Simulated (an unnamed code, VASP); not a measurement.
## WS2: VASP beside the unnamed code

Wanted: the spread between two codes on one cell, functional and k mesh. The cell is taken from a series of runs on this material, whose earlier steps may have relaxed, scaled, displaced or heated it; both programs get it as it stands. Other levels of theory on this material are compared in a session of their own.

Calculated with the unnamed code; plane waves, with VASP 6.6.1 beside it; PBEsol.

## 1. The starting structure

Symmetry: P-6m2, No. 187, hexagonal system. The conventional cell has a = 3.146 Å, b = 3.146 Å, c = 16.954 Å, α = 90.00°, β = 90.00°, γ = 120.00°. Nearest to W lie 6 S at 2.40 Å. S has 3 W at 2.40 Å nearest. Farther neighbours and most contacts between anions are not listed.

Structure file:

```cif
data_structure
_symmetry_space_group_name_H-M 'P 1'
_symmetry_Int_Tables_number 1
_cell_length_a 3.1460
_cell_length_b 3.1460
_cell_length_c 16.9543
_cell_angle_alpha 90.000
_cell_angle_beta 90.000
_cell_angle_gamma 120.000
_cell_volume 145.32
loop_
_atom_site_label
_atom_site_type_symbol
_atom_site_fract_x
_atom_site_fract_y
_atom_site_fract_z
_atom_site_occupancy
W1 W 0.00000 0.00000 0.00000 1
S2 S 0.33333 0.66667 0.90758 1
S3 S 0.33333 0.66667 0.09242 1
```

## 2. The unnamed code: relaxation of cell and atoms, PBEsol

The unnamed code runs on its PAW soft_1 files.

The relaxed volume is the usual yardstick between codes: in a stiff, nearly cubic crystal its relative difference is about their pressure difference at one cell divided by the bulk modulus.

Contents of input.yaml:

```yaml
crystal:
  lattice:
    - [3.1459784793, 0.0, 0.0]
    - [-1.5729892396, 2.7244972828, 0.0]
    - [0.0, 0.0, 16.9543077619]
  atoms:
    - { symbol: W, position: [0.0, 0.0, 0.0] }
    - { symbol: S, position: [0.3333333333, 0.6666666667, 0.9075801297] }
    - { symbol: S, position: [0.3333333333, 0.6666666667, 0.0924198703] }
kpoints:
  mp_grid: { grid: [12, 12, 2] }
hamiltonian:
  xc: pbesol
  pseudopotentials: { kind: paw, paw: { folder: soft_1 }, xc_functional: pbe }
scf:
  occupations: { method: fixed }
output:
  forces: true
  stress: true
  eigenvalues: true
relax:
  adjacent_minimum: "off"
  f_tol: 0.001
  max_steps: 60
  cell: { stress_tol: 0.01 }
```

Run with:

```bash
dft run input.yaml --threads 4 --pin off --max-ram 10240MiB --backend cpu --events-out ev --progress --plain --runs-dir out
```

Numbers of over 12 decimals in the logs are rounded to 6 here.

What it wrote:

```text
Engine: dft, aarch64-unknown-linux-gnu
Pseudopotentials: kind: paw
Pseudopotential: W, paw, valence charge 14, recommended cutoff 420 eV (normal), soft_1/W.paw
Pseudopotential: S, paw, valence charge 6, recommended cutoff 420 eV (normal), soft_1/S.paw
Functional definition: PBEsol
  exchange = pbesol_x
  correlation = pbesol_c
Crystal: 3 atoms, lattice volume = 145.319 Å³
Basis set: ecut = 420 eV, 2841 PW (Γ), exchange–correlation on 48×48×240 points (8 copies of the dense FFT grid, shifted against one another)
Bands: 17, of which v1, the nominal top of the filled ones, is band 13 counted from 1 (12 counted from 0)
Symmetry: 12 space group operations
Space group: P-6m2 (ITA 187), of the structure as read, at distance tolerance 5.3e-5 Å
k-points: 38 of 288 (time reversal used)
Non-local potential: W, projectors of the file, l = 0: 3, l = 1: 2, l = 2: 2, l = 3: 1
Non-local potential: S, projectors of the file, l = 0: 2, l = 1: 2, l = 2: 1
PAW form: soft (Blöchl's): semilocal exchange-correlation on the pseudo side does not see the compensation charge
PAW frozen core: W, regenerated for the run's functional, and the local potential with it (the file was generated under x = pbe(κ = 0.804, μ = 0.219515), c = pbe(β = 0.066725))
PAW frozen core: S, regenerated for the run's functional, and the local potential with it (the file was generated under x = pbe(κ = 0.804, μ = 0.219515), c = pbe(β = 0.066725))
PAW one-centre angular grid: W, 590 points (default); XC on 64 Gauss nodes
PAW one-centre angular grid: S, 110 points (default); XC on 64 Gauss nodes
Initial density: superposition of atomic densities (neutral atoms: chi_scale 0, normalization atom)
Initial wavefunctions: pseudopotential atomic-orbital guess
Functional: x = pbesol(κ = 0.804, μ = 0.123457), c = pbesol(β = 0.046)
SCF iter   1: F=—  HF=-12030.508910 eV  |F-HF|=—  |Δ(HF+E_count)|=         —  Δρ=2.74e-2  dr2=1.28e0  ethr=3.10e-3  ⟨swp⟩=5.4  Hψ=3782  notcnv=0  defer=49
preconditioner: auto → none  [insulator: Δε(μ)=1.870 eV  Ē_g=9.131 eV  n_scr=10 (ndim 8)  ℏωp=13.1 eV  f_vac=0.599  ε∞_Penn≈3.0]
SCF iter   2: F=—  HF=-12030.095175 eV  |F-HF|=—  |Δ(HF+E_count)|=   4.14e-1  Δρ=1.06e-2  dr2=8.86e-2  ethr=3.10e-3  ⟨swp⟩=3.5  Hψ=1797  notcnv=0  defer=68
SCF iter   3: F=—  HF=-12030.073505 eV  |F-HF|=—  |Δ(HF+E_count)|=   2.17e-2  Δρ=4.65e-3  dr2=1.52e-2  ethr=3.41e-4  ⟨swp⟩=2.2  Hψ=1004  notcnv=0  defer=76
SCF iter   4: F=—  HF=-12030.070314 eV  |F-HF|=—  |Δ(HF+E_count)|=   3.19e-3  Δρ=6.99e-4  dr2=1.88e-3  ethr=5.85e-5  ⟨swp⟩=2.5  Hψ=1044  notcnv=0  defer=76
SCF iter   5: F=—  HF=-12030.070190 eV  |F-HF|=—  |Δ(HF+E_count)|=   1.24e-4  Δρ=4.83e-4  dr2=1.09e-3  ethr=7.23e-6  ⟨swp⟩=3.1  Hψ=1109  notcnv=0  defer=76
SCF iter   6: F=—  HF=-12030.070050 eV  |F-HF|=—  |Δ(HF+E_count)|=   1.40e-4  Δρ=2.20e-4  dr2=1.97e-4  ethr=4.18e-6  ⟨swp⟩=1.5  Hψ=710  notcnv=0  defer=75
SCF iter   7: F=—  HF=-12030.070021 eV  |F-HF|=—  |Δ(HF+E_count)|=   2.97e-5  Δρ=4.92e-5  dr2=6.90e-6  ethr=7.58e-7  ⟨swp⟩=2.0  Hψ=853  notcnv=0  defer=68
SCF iter   8: F=—  HF=-12030.069983 eV  |F-HF|=—  |Δ(HF+E_count)|=   3.82e-5  Δρ=7.89e-6  dr2=1.78e-7  ethr=2.65e-8  ⟨swp⟩=2.8  Hψ=1064  notcnv=0  defer=58
SCF iter   9: F=-12030.069983 eV  HF=-12030.069983 eV  |F-HF|=1.25e-9  |Δ(HF+E_count)|=   5.91e-9  Δρ=1.21e-6  dr2=1.84e-9  ethr=3.85e-10  ⟨swp⟩=10.3  Hψ=4482  notcnv=0
SCF 1 converged in 9 iterations: F = -12030.069983 eV  dr2 = 1.84e-9
  greatest PAW one-centre occupation: 0.999 electrons in one spin orbital (limit 2), on the W atom at site 0 (counted from 0), in its partial waves of l = 0
relax step   1: F+E_penalty+E_count = -12030.06998258 eV  Δ(F+E_penalty+E_count) = +0.000e0 eV  max|allowed force component| = 1.960e-3 eV/Å  Δτ_max = 0.0000 Å  P = -0.007 GPa  Ω = 145.319 Å³  (9 SCF iters, dr2 threshold 1.00e-7 eV, accepted)
[...]
relax step   2: F+E_penalty+E_count = -12030.06998499 eV  Δ(F+E_penalty+E_count) = -2.414e-6 eV  max|allowed force component| = 3.481e-4 eV/Å  Δτ_max = 0.0000 Å  P = +0.002 GPa  Ω = 145.301 Å³  energy of the carried Pulay correction = +2.084e-6 eV  (5 SCF iters, dr2 threshold 2.40e-10 eV, accepted)
[...]
relax step   3: F+E_penalty+E_count = -12030.06998092 eV  Δ(F+E_penalty+E_count) = +4.071e-6 eV  max|allowed force component| = 3.483e-4 eV/Å  Δτ_max = 0.0000 Å  P = +0.002 GPa  Ω = 145.301 Å³  stress off target by 2.89e-3 GPa  SCF on the basis re-selected at this cell (its energy is not comparable with the rows above)  (7 SCF iters)
basis re-selected at this cell: Δ(F+E_penalty+E_count) = +4.071e-6 eV, ΔP = -0.000 GPa vs the last step (what re-selecting the basis moved, of the pressure what is left beyond the Pulay correction that the steps carried, after the strain that the cell walked since its last selection, with what the two solves' SCF thresholds leave and, on support functions, any second-order correction that the steps lacked; it is no m [...]
SCF converged after 7 iterations
Free energy (F): -12030.069981 eV
Harris-Foulkes:  -12030.069981 eV  (|F-HF|=2.00e-11)
Internal energy: -12030.069981 eV  (E = F + TS)
E sigma→0 (E₀):  -12030.069981 eV
Fermi energy:    0.366105 eV
--- Per-component energies (eV) ---
  E_band       = -464.504368
  E_kinetic    = 634.950220
  E_local      = -12598.799417  (includes V_loc(G=0)·N_el)
  E_nonlocal   = 46.826206
  E_hartree    = 6016.705901
  E_xc         = -442.735593
  E_vxc        = -397.339606  (∫ρ·V_xc dr)
  E_paw        = -9635.712791  (= ΣΔE_a)
  E_vpaw       = -183.553783  (= ΣTr[D̂ρ^β])
  E_aug_tail   = 0.000155  (compensation charges beyond the density's cutoff)
  E_ewald      = 3948.349582
  E_core_change = 0.345757  (= ΣΔE_core)
  E_smearing   = -0.000000  (= −TS)
  E_closure    = 0.000000  (closes the sum)
  Σ components = -12030.069981   (vs F -12030.069981, Δ=0.00e0)
--- Forces (eV/Å), atoms counted from 1 ---
  atom   1  W      0.00000000     0.00000000     0.00000000
  atom   2  S      0.00000000    -0.00000000    -0.00034828
  atom   3  S      0.00000000    -0.00000000     0.00034828
  max |Σ_I F_I| component: 7.40e-17 eV/Å
--- Stress (GPa, compression-positive) ---
        0.002885      -0.000000      -0.000000
       -0.000000       0.002885       0.000000
       -0.000000       0.000000       0.001183
  P = ⅓ Tr σ = 0.0023 GPa (0.023 kbar)
--- Band table (eV; the first three rows and the last of 38) ---
  k-point 0: bands = [... 9 lower, -1.8163, -1.2038, -1.2038, 0.2405, 3.3566, 3.3566, 3.5339, 3.5339]
  k-point 1: bands = [... 9 lower, -1.8163, -1.2038, -1.2038, 0.2405, 3.3567, 3.3567, 3.5340, 3.5340]
  k-point 2: bands = [... 9 lower, -2.2099, -1.3932, -1.0193, 0.1915, 3.2209, 3.2457, 3.4232, 3.5806]
  k-point 37: bands = [... 9 lower, -3.5328, -2.9426, -2.0343, 0.3661, 2.3034, 3.6712, 4.5334, 6.1357]
--- Relaxed structure (2 steps of the walk, 2 accepted, 1 SCFs on fresh bases) ---
  F+E_penalty+E_count = -12030.06998092 eV   max|allowed force component| = 3.483e-4 eV/Å   (the final SCF, on the basis selected at the relaxed cell)
  cell:  # Å, volume = 145.3012 Å³
    - [3.145775, -2.8865507326065493e-11, 0.0]
    - [-1.572887, 2.724321, 0.0]
    - [0.0, 0.0, 16.954437]
  atoms:
    - { symbol: W, position: [0.0, -2.8783559898885975e-17, 0] }
    - { symbol: S, position: [0.333333, 0.666667, 0.907583] }
    - { symbol: S, position: [0.333333, 0.666667, 0.092417] }
```

It took 7.6 s on 4 threads of Arm Neoverse V1, shared host; peak memory 0.45 GiB.

## 3. VASP: relaxation of cell and atoms, PBEsol

The same cell, functional and mesh now go to VASP, with its own data sets.

Lines of VASP's logs that name or quote its potential files are left out.

Contents of INCAR:

```
SYSTEM = WS2
PREC = Accurate
ENCUT = 600
EDIFF = 1E-07
NELM = 120
ISMEAR = 0
SIGMA = 0.01
LREAL = .FALSE.
ALGO = Normal
GGA = PS
NBANDS = 15
LASPH = .TRUE.
LORBIT = 11
LWAVE = .FALSE.
LCHARG = .FALSE.
ISIF = 3
IBRION = 2
NSW = 80
EDIFFG = -0.005
GGA_COMPAT = .FALSE.
NELMIN = 4
EFERMI = MIDGAP
KPAR = 2
```

Contents of POSCAR:

```
WS2
1.0
    3.1459780000      0.0000000000      0.0000000000
   -1.5729890000      2.7244970000      0.0000000000
    0.0000000000      0.0000000000     16.9543080000
W S
1 2
Direct
    0.0000000000      0.0000000000      0.0000000000
    0.3333333333      0.6666666667      0.9075801265
    0.3333333333      0.6666666667      0.0924198735
```

Contents of KPOINTS:

```
Automatic mesh
0
Gamma
12 12 2
0 0 0
```

The projector-augmented-wave data sets are W and S (PBE family, release 64).

Run with:

```bash
mpirun -np 2 vasp_std
```

What it wrote:

```text
[banner, memory and clock lines left out]
running    2 mpi-ranks, on    1 nodes
 distrk:  each k-point on    1 cores,    2 groups
 distr:  one band on    1 cores,    1 groups

 POSCAR found type information on POSCAR W S
 POSCAR found :  2 types and       3 ions
|                                                                             |
|               ----> ADVICE to this user running VASP <----                  |
|                                                                             |
|     You enforced a specific xc type in the INCAR file but a different       |
|     [... a line on the potential file left out ...]
|     I HOPE YOU KNOW WHAT YOU ARE DOING!                                     |
|                                                                             |

 LDA part: xc-table for (Slater+PW92), standard interpolation
 POSCAR, INCAR and KPOINTS ok, starting setup
 FFT: planning ... GRIDC
 FFT: planning ... GRID_SOFT
 FFT: planning ... GRID
 WAVECAR not read
 entering main loop
       N       E                     dE             d eps       ncg     rms          rms(c)
DAV:   1     0.122744236010E+03    0.12274E+03   -0.70464E+03  1140   0.102E+03
DAV:   2    -0.135251373477E+02   -0.13627E+03   -0.12717E+03  1790   0.204E+02
DAV:   3    -0.264036370075E+02   -0.12878E+02   -0.12620E+02  1589   0.669E+01
DAV:   4    -0.266515557545E+02   -0.24792E+00   -0.24734E+00  1450   0.110E+01
DAV:   5    -0.266585133473E+02   -0.69576E-02   -0.69553E-02  1632   0.174E+00    0.291E+01
DAV:   6    -0.255336493813E+02    0.11249E+01   -0.29150E+00  1731   0.124E+01    0.127E+01
DAV:   7    -0.253815222472E+02    0.15213E+00   -0.10233E+00  1448   0.795E+00    0.597E+00
DAV:   8    -0.253133971450E+02    0.68125E-01   -0.14984E-01  1483   0.338E+00    0.931E-01
DAV:   9    -0.253118241212E+02    0.15730E-02   -0.26239E-02  1637   0.112E+00    0.475E-01
DAV:  10    -0.253101538184E+02    0.16703E-02   -0.75158E-03  1504   0.609E-01    0.201E-01
DAV:  11    -0.253101152305E+02    0.38588E-04   -0.59799E-04  1532   0.199E-01    0.677E-02
DAV:  12    -0.253098971634E+02    0.21807E-03   -0.30633E-04  1490   0.109E-01    0.442E-02
DAV:  13    -0.253098519799E+02    0.45183E-04   -0.58337E-05  1476   0.445E-02    0.232E-02
DAV:  14    -0.253099235595E+02   -0.71580E-04   -0.36390E-05  1287   0.324E-02    0.321E-02
DAV:  15    -0.253099511399E+02   -0.27580E-04   -0.94215E-06  1434   0.175E-02    0.616E-03
DAV:  16    -0.253100236058E+02   -0.72466E-04   -0.12654E-05  1476   0.138E-02    0.103E-02
DAV:  17    -0.253100460066E+02   -0.22401E-04   -0.64878E-07  1578   0.504E-03    0.269E-03
DAV:  18    -0.253100995055E+02   -0.53499E-04   -0.41396E-06  1301   0.643E-03    0.104E-03
DAV:  19    -0.253101054730E+02   -0.59675E-05   -0.20556E-07  1404   0.193E-03    0.118E-03
DAV:  20    -0.253101140459E+02   -0.85728E-05   -0.78740E-07  1271   0.238E-03    0.644E-04
DAV:  21    -0.253101146065E+02   -0.56065E-06   -0.22921E-08  1221   0.631E-04    0.292E-04
DAV:  22    -0.253101148691E+02   -0.26260E-06   -0.92818E-09   969   0.300E-04    0.109E-04
DAV:  23    -0.253101149187E+02   -0.49616E-07   -0.14384E-09  1137   0.135E-04
   1 F= -.25310115E+02 E0= -.25310115E+02  d E =-.253101E+02
[...]
2 F= -.25309663E+02 E0= -.25309663E+02  d E =0.452239E-03
[...]
3 F= -.25310261E+02 E0= -.25310261E+02  d E =-.146561E-03
 curvature:  -0.16 expect dE=-0.136E-04 dE for cont linesearch -0.521E-07
 trial: gam= 0.11524 g(F)=  0.323E-04 g(S)=  0.512E-04 ort =-0.167E-04 (trialstep = 0.867E+00)
 search vector abs. value=  0.912E-04
 bond charge predicted
       N       E                     dE             d eps       ncg     rms          rms(c)
DAV:   1    -0.253103668150E+02   -0.10539E-03   -0.34704E-03  1385   0.370E-01    0.446E-02
DAV:   2    -0.253103062531E+02    0.60562E-04   -0.18070E-04  1392   0.108E-01    0.306E-02
DAV:   3    -0.253102964162E+02    0.98370E-05   -0.36605E-05  1427   0.453E-02    0.127E-02
DAV:   4    -0.253102891335E+02    0.72827E-05   -0.11245E-05  1532   0.193E-02    0.850E-03
DAV:   5    -0.253102877496E+02    0.13839E-05   -0.12499E-06  1567   0.782E-03    0.527E-03
DAV:   6    -0.253102865842E+02    0.11654E-05   -0.92571E-07  1511   0.580E-03    0.165E-03
DAV:   7    -0.253102866211E+02   -0.36885E-07   -0.21215E-07  1385   0.245E-03
   4 F= -.25310287E+02 E0= -.25310287E+02  d E =-.251416E-04
 trial-energy change:   -0.000025  1 .order   -0.000028   -0.000071    0.000014
 step:   0.6901(harm=  0.7201)  dis= 0.00052  next Energy=   -25.310288 (dE=-0.266E-04)
 reached required accuracy - stopping structural energy minimisation
```

Parts of OUTCAR (step 3):

```text
ion  position               nearest neighbor table
   1  0.000  0.000  0.000-   2 2.40   3 2.40   2 2.40   3 2.40   2 2.40   3 2.40
   2  0.333  0.667  0.908-   1 2.40   1 2.40   1 2.40
   3  0.333  0.667  0.092-   1 2.40   1 2.40   1 2.40

  LATTYP: Found a hexagonal cell.
 ALAT       =     3.1459780000
 C/A-ratio  =     5.3892010688

 Subroutine GETGRP returns: Found 12 space group operations
 (whereof 12 operations were pure point group operations)

The static configuration has the point symmetry D_3h.

 Found     38 irreducible k-points:

   k-points           NKPTS =     38   k-points in BZ     NKDIM =     38   number of bands    NBANDS=     15

   dimension x,y,z NGX =    28 NGY =   28 NGZ =  140
   dimension x,y,z NGXF=    56 NGYF=   56 NGZF=  280

   ENCUT  =  600.0 eV  44.10 Ry    6.64 a.u.   6.28  6.28 33.86*2*pi/ulx,y,z

   NELECT =      18.0000    total number of electrons

 k-points in reciprocal lattice and weights: Automatic mesh
   0.00000000  0.00000000  0.00000000       0.003
   0.08333333  0.00000000  0.00000000       0.021
   0.16666667  0.00000000  0.00000000       0.021
   0.25000000  0.00000000  0.00000000       0.021
   0.33333333  0.00000000  0.00000000       0.021
   0.41666667  0.00000000  0.00000000       0.021
   0.50000000  0.00000000  0.00000000       0.010
   0.08333333  0.08333333  0.00000000       0.021
   0.16666667  0.08333333  0.00000000       0.042
[...]
0.33333333  0.25000000  0.50000000       0.042
   0.33333333  0.33333333  0.50000000       0.007

 average (electrostatic) potential at core
       1 -46.8072       2 -92.9625       3 -92.9625

 E-fermi :  -0.5645

 k-point     1 :       0.0000    0.0000    0.0000
  band No.  band energies     occupation
    ...
      5      -4.3902      2.00000
      6      -3.7349      2.00000
      7      -3.0956      2.00000
      8      -3.0956      2.00000
      9      -1.6964      2.00000
     10       1.4686      0.00000
     11       1.4686      0.00000
     12       1.6372      0.00000
     13       1.6372      0.00000
     14       3.5581      0.00000
    ...

 k-point     2 :       0.0833    0.0000    0.0000
  band No.  band energies     occupation
    ...
      5      -4.2700      2.00000
      6      -4.1196      2.00000
      7      -3.2862      2.00000
      8      -2.9225      2.00000
      9      -1.7442      2.00000
     10       1.3213      0.00000
     11       1.3554      0.00000
     12       1.5258      0.00000
     13       1.6908      0.00000
     14       3.8034      0.00000
    ...

 k-point     3 :       0.1667    0.0000    0.0000
  band No.  band energies     occupation
    ...
      5      -4.7807      2.00000
      6      -3.9384      2.00000
      7      -3.7285      2.00000
      8      -2.9360      2.00000
      9      -1.9862      2.00000
     10       0.8557      0.00000
     11       1.2854      0.00000
     12       1.3574      0.00000
     13       2.1956      0.00000
     14       4.2620      0.00000
    ...

  Total        0.0083627      0.0083627     -0.0075997     -0.0000000     -0.0000000      0.0000000
  in kB        0.0924291      0.0924291     -0.0839964     -0.0000000     -0.0000000      0.0000000
  external PRESSURE =       0.0336206 kB  Pullay stress =       0.0000000 kB

  energy-cutoff  :      600.00
  volume of cell :      144.96
      direct lattice vectors                 reciprocal lattice vectors
     3.141897870  0.000000000 -0.000000000     0.318278964  0.183758437  0.000000000
    -1.570948935  2.720963503 -0.000000000     0.000000000  0.367516874  0.000000000
     0.000000000  0.000000000 16.956343628     0.000000000  0.000000000  0.058974978

 POSITION                                       TOTAL-FORCE (eV/Angst)
 -----------------------------------------------------------------------------------
     -1.57095      2.72096     -0.00000         0.000000     -0.000000      0.000000
     -0.00000      1.81398     15.38897         0.000000      0.000000      0.001323
     -0.00000      1.81398      1.56738        -0.000000      0.000000     -0.001323
 -----------------------------------------------------------------------------------
    total drift:                                0.000000     -0.000001     -0.000000

  FREE ENERGIE OF THE ION-ELECTRON SYSTEM (eV)
  ---------------------------------------------------
  free  energy   TOTEN  =       -25.3102866211 eV

  energy  without entropy=      -25.3102866211  energy(sigma->0) =      -25.31028662

 reached required accuracy - stopping structural energy minimisation

 total charge
# of ion       s       p       d       tot
------------------------------------------
    1        0.570   0.733   4.316   5.619
    2        1.353   2.350   0.000   3.703
    3        1.353   2.350   0.000   3.703
--------------------------------------------------
tot          3.275   5.433   4.316  13.024

[... 3 further parts left out ...]
```

CONTCAR:

```
WS2
   1.00000000000000
     3.1418978698964226    0.0000000000000000   -0.0000000000000000
    -1.5709489349482113    2.7209635031652022   -0.0000000000000000
     0.0000000000000000    0.0000000000000000   16.9563436281207665
  W               S
     1     2
Direct
     0.0000000000000000    1.0000000000000000    0.0000000000000000
     0.3333333332999970    0.6666666667000030    0.9075640553248706
     0.3333333332999970    0.6666666667000030    0.0924359446751294
```

## 4. Differences

Known differences besides the potentials themselves: fixed occupations in the unnamed code, narrow Gaussian smearing in VASP; the data sets hold 26 valence electrons in the unnamed code (on its PAW soft_1 files) and 18 in VASP; the cutoff is 420 eV in the unnamed code and 600 eV in VASP; the unnamed code makes its cores anew for this functional, VASP keeps those of its PBE data sets; the unnamed code adds a Pulay correction to the stress that steers its cell, VASP none. Total energies have different zeros and are not compared.

Both answers:

```
                                         quantity  unnamed   VASP  difference
                                      volume (Å³)  145.30  144.96     +0.24 %
edge a after relaxation, in the typed setting (Å)   3.146   3.142     +0.12 %
edge c after relaxation, in the typed setting (Å)  16.954  16.956     -0.01 %
```

## 5. Summary of results

```json
{
  "difference in volume (relaxation of cell and atoms, PBEsol)": "0.24 %"
}
```

**Reading.** The difference in volume is 0.24 % (relaxation of cell and atoms, PBEsol), within the 1.2 % picked in this series as the mark of a large difference, as far as the stopping tolerances let one tell. The data sets hold unlike numbers of valence electrons (26 in the unnamed code and 18 in VASP), so part of the differences may come from the potentials. 6 further pairs of this series are not shown here. How closely two codes agree says nothing of how well the functional describes the real material.

[Lines on the potential files, build, host, timing and source positions are cut from VASP's logs without a mark.]

[Logs are printed without paths, hosts, clocks, repeated set-up lines and the standing remarks that a program may print on its own settings, such as how far it seeks lower states.]

[Hosts, paths, dates, database ids (printed as entryN), source tags and the programs' standing remarks are cut or masked in the printed files.]

[VASP runs that did not converge can be left out without a line of their own.]
